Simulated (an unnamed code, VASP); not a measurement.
**Cross-check of ZnSnP2 between VASP and the unnamed code**

One calculation is typed for both programs; each brings its own data sets. How far apart do they land? The cell is taken from a series of runs on this material, whose earlier steps may have relaxed, scaled, displaced or heated it; both programs get it as it stands.

Method: plane waves, with VASP 6.6.1 beside it; r2SCAN with rVV10, in the unnamed code.

## (1) Set-up

Symmetry: I-42d, No. 122, tetragonal system. The conventional cell has a = 5.648 Å, b = 5.648 Å, c = 11.324 Å, α = 90.00°, β = 90.00°, γ = 90.00°. Nearest to Zn lie 4 P at 2.38 Å. Sn has 4 P at 2.52 Å nearest. P has 2 Zn at 2.38 Å and 2 Sn at 2.52 Å nearest. Farther neighbours are not listed.

## (2) the unnamed code: relaxation of cell and atoms, r2SCAN with rVV10

The unnamed code runs on its default PAW (the set named soft_2) files.

The relaxed volume is the usual yardstick between codes: in a stiff, nearly cubic crystal its relative difference is about their pressure difference at one cell divided by the bulk modulus.

File input.yaml:

```yaml
crystal:
  lattice:
    - [-2.823750704, 2.823750704, 5.6621699048]
    - [2.823750704, -2.823750704, 5.6621699048]
    - [2.823750704, 2.823750704, -5.6621699048]
  atoms:
    - { symbol: Zn, position: [0.75, 0.25, 0.5] }
    - { symbol: Zn, position: [0.0, 0.0, 0.0] }
    - { symbol: Sn, position: [0.25, 0.75, 0.5] }
    - { symbol: Sn, position: [0.5, 0.5, 0.0] }
    - { symbol: P, position: [0.375, 0.35362308, 0.47862308] }
    - { symbol: P, position: [0.64637692, 0.125, 0.02137692] }
    - { symbol: P, position: [0.10362308, 0.625, 0.97862308] }
    - { symbol: P, position: [0.875, 0.89637692, 0.52137692] }
kpoints:
  mp_grid: { grid: [6, 6, 6] }
hamiltonian:
  xc: r2scan
  dispersion: rvv10
scf:
  occupations: { method: gaussian, width: 0.02 }
output:
  forces: true
  stress: true
  eigenvalues: true
relax:
  adjacent_minimum: "off"
  f_tol: 0.005
  max_steps: 60
  cell: { stress_tol: 0.03 }
```

The run is started by

```bash
> dft run input.yaml --threads 4 --pin off --max-ram 16384MiB --backend cpu --events-out ev --progress --plain --runs-dir out
```

Numbers of over 12 decimals in the logs are rounded to 6 here.

Output:

```text
Engine: dft, aarch64-unknown-linux-gnu
Pseudopotentials: kind: paw
Pseudopotential: Zn, paw, valence charge 12, recommended cutoff 500 eV (meta_gga), Zn.paw
Pseudopotential: Sn, paw, valence charge 14, recommended cutoff 500 eV (meta_gga), Sn.paw
Pseudopotential: P, paw, valence charge 5, recommended cutoff 500 eV (meta_gga), P.paw
Functional definition: r2SCAN+rVV10
  parameter k0 = 0.174
  parameter k1 = 0.065
  parameter a1 = 4.9479
  exchange = r2scan_x(k0 = k0, k1 = k1, a1 = a1)
  correlation = r2scan_c + rvv10(11.95, 0.0093)
Crystal: 8 atoms, lattice volume = 180.591 Å³
Basis set: ecut = 500 eV, 4589 PW (Γ), exchange–correlation on 240×240×240 points (64 copies of the dense FFT grid, shifted against one another)
Bands: 44, of which v1, the nominal top of the filled ones, is band 36 counted from 1 (35 counted from 0)
Symmetry: 8 space group operations
Space group: I-42d (ITA 122), of the structure as read, at distance tolerance 5.7e-5 Å
k-points: 30 of 216 (time reversal used)
Non-local potential: Zn, projectors of the file, l = 0: 2, l = 1: 2, l = 2: 3, l = 3: 1
Non-local potential: Sn, projectors of the file, l = 0: 2, l = 1: 2, l = 2: 2, l = 3: 2
Non-local potential: P, projectors of the file, l = 0: 2, l = 1: 2, l = 2: 2
PAW form: soft (Blöchl's): semilocal exchange-correlation on the pseudo side does not see the compensation charge
rVV10 density: all electrons in the spheres
PAW frozen core: Zn, regenerated for the run's functional (the file was generated under x = pbe(κ = 0.804, μ = 0.219515), c = pbe(β = 0.066725))
PAW frozen core: Sn, regenerated for the run's functional (the file was generated under x = pbe(κ = 0.804, μ = 0.219515), c = pbe(β = 0.066725))
PAW frozen core: P, regenerated for the run's functional (the file was generated under x = pbe(κ = 0.804, μ = 0.219515), c = pbe(β = 0.066725))
PAW one-centre angular grid: Zn, 590 points (default); XC on 261 of its mesh's 2673 points in the sphere
PAW one-centre angular grid: Sn, 590 points (default); XC on 249 of its mesh's 2787 points in the sphere
PAW one-centre angular grid: P, 302 points (default); XC on 160 Gauss nodes
Initial density: superposition of atomic densities (neutral atoms: chi_scale 0, normalization atom), corrected by the library's trained network
Initial wavefunctions: pseudopotential atomic-orbital guess
Functional: x = r2scan, c = r2scan + rvv10(b = 11.95, C = 0.0093); τ floored in thin density (d = 2e-4 eV/Å³)
SCF iter   1: F=—  HF=-21759.286697 eV  |F-HF|=—  |Δ(HF+E_count)|=         —  Δρ=1.06e-2  dr2=1.20e-1  dr2_τ=2.68e-2  ethr=1.77e-3  ⟨swp⟩=9.7  Hψ=6659  notcnv=0  defer=1
preconditioner: auto → Resta (q_TF=auto, 2.341 Å⁻¹)  ε∞=3.8  [insulator: Δε(μ)=1.227 eV  Ē_g=13.996 eV  σ=0.020 eV  W_gap=1.00  n_scr=36 (ndim 8)  ℏωp=23.4 eV  f_vac=0.008  D(μ)=0.00/eV (n_scr^D=0)  ε∞_Penn≈3.8]
SCF iter   2: F=—  HF=-21759.302808 eV  |F-HF|=—  |Δ(HF+E_count)|=   1.61e-2  Δρ=2.45e-3  dr2=7.54e-3  dr2_τ=5.23e-4  ethr=1.67e-4  ⟨swp⟩=3.0  Hψ=2478  notcnv=0  defer=95
SCF iter   3: F=—  HF=-21759.296875 eV  |F-HF|=—  |Δ(HF+E_count)|=   5.93e-3  Δρ=2.33e-3  dr2=5.74e-3  dr2_τ=5.21e-5  ethr=1.05e-5  ⟨swp⟩=2.4  Hψ=2088  notcnv=0  defer=95
SCF iter   4: F=—  HF=-21759.296450 eV  |F-HF|=—  |Δ(HF+E_count)|=   4.24e-4  Δρ=5.73e-4  dr2=3.96e-4  dr2_τ=5.81e-6  ethr=7.97e-6  ⟨swp⟩=2.0  Hψ=1969  notcnv=0  defer=95
SCF iter   5: F=—  HF=-21759.296432 eV  |F-HF|=—  |Δ(HF+E_count)|=   1.89e-5  Δρ=1.82e-4  dr2=5.25e-5  dr2_τ=1.69e-6  ethr=5.50e-7  ⟨swp⟩=2.0  Hψ=1901  notcnv=0  defer=95
SCF iter   6: F=—  HF=-21759.296442 eV  |F-HF|=—  |Δ(HF+E_count)|=   1.08e-5  Δρ=4.06e-5  dr2=4.11e-6  dr2_τ=8.60e-8  ethr=7.29e-8  ⟨swp⟩=2.0  Hψ=2304  notcnv=0  defer=95
SCF iter   7: F=—  HF=-21759.296442 eV  |F-HF|=—  |Δ(HF+E_count)|=   3.04e-7  Δρ=1.49e-5  dr2=3.29e-7  dr2_τ=1.05e-8  ethr=5.71e-9  ⟨swp⟩=2.0  Hψ=2305  notcnv=0  defer=95
SCF iter   8: F=-21759.296442 eV  HF=-21759.296442 eV  |F-HF|=6.29e-9  |Δ(HF+E_count)|=   2.66e-8  Δρ=5.11e-6  dr2=3.96e-8  dr2_τ=6.07e-10  ethr=1.39e-10  ⟨swp⟩=12.0  Hψ=6566  notcnv=0
SCF 1 converged in 8 iterations: F = -21759.296442 eV  dr2 = 3.96e-8
  greatest PAW one-centre occupation: 0.991 electrons in one spin orbital (limit 2), on the Sn atom at site 2 (counted from 0), in its partial waves of l = 2
relax step   1: F+E_penalty+E_count = -21759.29644209 eV  Δ(F+E_penalty+E_count) = +0.000e0 eV  max|allowed force component| = 3.941e-2 eV/Å  Δτ_max = 0.0000 Å  P = -0.666 GPa  Ω = 180.591 Å³  (8 SCF iters, dr2 threshold 1.00e-7 eV, accepted)
[...]
relax step   2: F+E_penalty+E_count = -21759.30015956 eV  Δ(F+E_penalty+E_count) = -3.717e-3 eV  max|allowed force component| = 4.548e-2 eV/Å  Δτ_max = 0.0013 Å  P = -0.057 GPa  Ω = 179.132 Å³  energy of the carried Pulay correction = +1.761e-4 eV  (6 SCF iters, dr2 threshold 8.00e-7 eV, accepted)
[...]
relax step   3: F+E_penalty+E_count = -21759.30063262 eV  Δ(F+E_penalty+E_count) = -4.731e-4 eV  max|allowed force component| = 2.654e-3 eV/Å  Δτ_max = 0.0042 Å  P = +0.002 GPa  Ω = 178.909 Å³  energy of the carried Pulay correction = +2.032e-4 eV  (5 SCF iters, dr2 threshold 1.29e-7 eV, accepted)
[...]
relax step   4: F+E_penalty+E_count = -21759.30043486 eV  Δ(F+E_penalty+E_count) = +1.978e-4 eV  max|allowed force component| = 2.649e-3 eV/Å  Δτ_max = 0.0000 Å  P = +0.001 GPa  Ω = 178.909 Å³  stress off target by 1.62e-2 GPa  SCF on the basis re-selected at this cell (its energy is not comparable with the rows above)  (6 SCF iters)
basis re-selected at this cell: Δ(F+E_penalty+E_count) = +1.978e-4 eV, ΔP = -0.001 GPa vs the last step (what re-selecting the basis moved, of the pressure what is left beyond the Pulay correction that the steps carried, after the strain that the cell walked since its last selection, with what the two solves' SCF thresholds leave and, on support functions, any second-order correction that the steps lacked; it is no m [...]
SCF converged after 6 iterations
Free energy (F): -21759.300435 eV
Harris-Foulkes:  -21759.300435 eV  (|F-HF|=1.46e-11)
Internal energy: -21759.300435 eV  (E = F + TS)
E sigma→0 (E₀):  -21759.300435 eV
Fermi energy:    7.887184 eV
--- Per-component energies (eV) ---
  E_band       = -232.014429
  E_kinetic    = 914.053933
  E_local      = -6343.249024  (includes V_loc(G=0)·N_el)
  E_nonlocal   = 1298.707398
  E_hartree    = 3011.046447
  E_xc         = -1221.565589
  E_vxc        = -574.150138  (∫ρ·V_xc dr)
  E_paw        = -14322.693508  (= ΣΔE_a)
  E_vpaw       = -1580.200633  (= ΣTr[D̂ρ^β])
  E_aug_tail   = 0.000024  (compensation charges beyond the density's cutoff)
  E_vtau       = 30.731326  (kinetic-family band-sum trace: ∫τ·v_τ [+ j·A + Jᵃ·Aᵃ] dr)
  E_ewald      = -5096.342148
  E_core_change = 0.742034  (= ΣΔE_core)
  E_smearing   = -0.000000  (= −TS)
  E_closure    = -0.000000  (closes the sum)
  Σ components = -21759.300435   (vs F -21759.300435, Δ=0.00e0)
--- Forces (eV/Å), atoms counted from 1 ---
  atom   1  Zn     0.00000000     0.00000000    -0.00000000
  atom   2  Zn     0.00000000     0.00000000    -0.00000000
  atom   3  Sn     0.00000000    -0.00000000     0.00000000
  atom   4  Sn     0.00000000     0.00000000     0.00000000
  atom   5  P     -0.00264907    -0.00000000     0.00000000
  atom   6  P     -0.00000000     0.00264907     0.00000000
  atom   7  P      0.00000000    -0.00264907     0.00000000
  atom   8  P      0.00264907     0.00000000     0.00000000
  max |Σ_I F_I| component: 6.25e-17 eV/Å
--- Stress (GPa, compression-positive) ---
       -0.005888      -0.000000       0.000000
       -0.000000      -0.005888       0.000000
       -0.000000       0.000000       0.016229
  P = ⅓ Tr σ = 0.0015 GPa (0.015 kbar)
--- Band table (eV; the first three rows and the last of 30) ---
  k-point 0: bands = [... 32 lower, 4.5894, 7.2379, 7.2456, 7.2456, 8.5285, 8.8078, 9.0817, 10.8561, ... 4 higher]
  k-point 1: bands = [... 32 lower, 4.9412, 5.6316, 6.5914, 7.1413, 9.1010, 9.3936, 10.2706, 10.8365, ... 4 higher]
  k-point 2: bands = [... 32 lower, 5.3320, 5.5538, 5.9211, 6.7992, 9.3627, 9.4633, 10.2153, 10.9315, ... 4 higher]
  k-point 29: bands = [... 32 lower, 5.4633, 5.4633, 5.7838, 5.7838, 8.8013, 8.8013, 8.8319, 8.8319, ... 4 higher]
--- Relaxed structure (3 steps of the walk, 3 accepted, 1 SCFs on fresh bases) ---
  F+E_penalty+E_count = -21759.30043486 eV   max|allowed force component| = 2.649e-3 eV/Å   (the final SCF, on the basis selected at the relaxed cell)
  cell:  # Å, volume = 178.9092 Å³
    - [-2.815497, 2.815497, 5.642384]
    - [2.815497, -2.815497, 5.642384]
    - [2.815497, 2.815497, -5.642384]
  atoms:
    - { symbol: Zn, position: [0.75, 0.25, 0.5] }
    - { symbol: Zn, position: [0, 0, 0] }
    - { symbol: Sn, position: [0.25, 0.75, 0.5] }
    - { symbol: Sn, position: [0.5, 0.5, 0] }
    - { symbol: P, position: [0.375, 0.352646, 0.477646] }
    - { symbol: P, position: [0.647354, 0.125, 0.022354] }
    - { symbol: P, position: [0.102646, 0.625, 0.977646] }
    - { symbol: P, position: [0.875, 0.897354, 0.522354] }
```

It took 66 s on 4 threads of Arm Neoverse V2, shared host; peak memory 1.5 GiB.

(Part 1 of 2 ends here.)

[Lines on the potential files, build, host, timing and source positions are cut from VASP's logs without a mark.]

[Logs are printed without paths, hosts, clocks, repeated set-up lines and the standing remarks that a program may print on its own settings, such as how far it seeks lower states.]

[Hosts, paths, dates, database ids (printed as entryN), source tags and the programs' standing remarks are cut or masked in the printed files.]

[VASP runs that did not converge can be left out without a line of their own.]
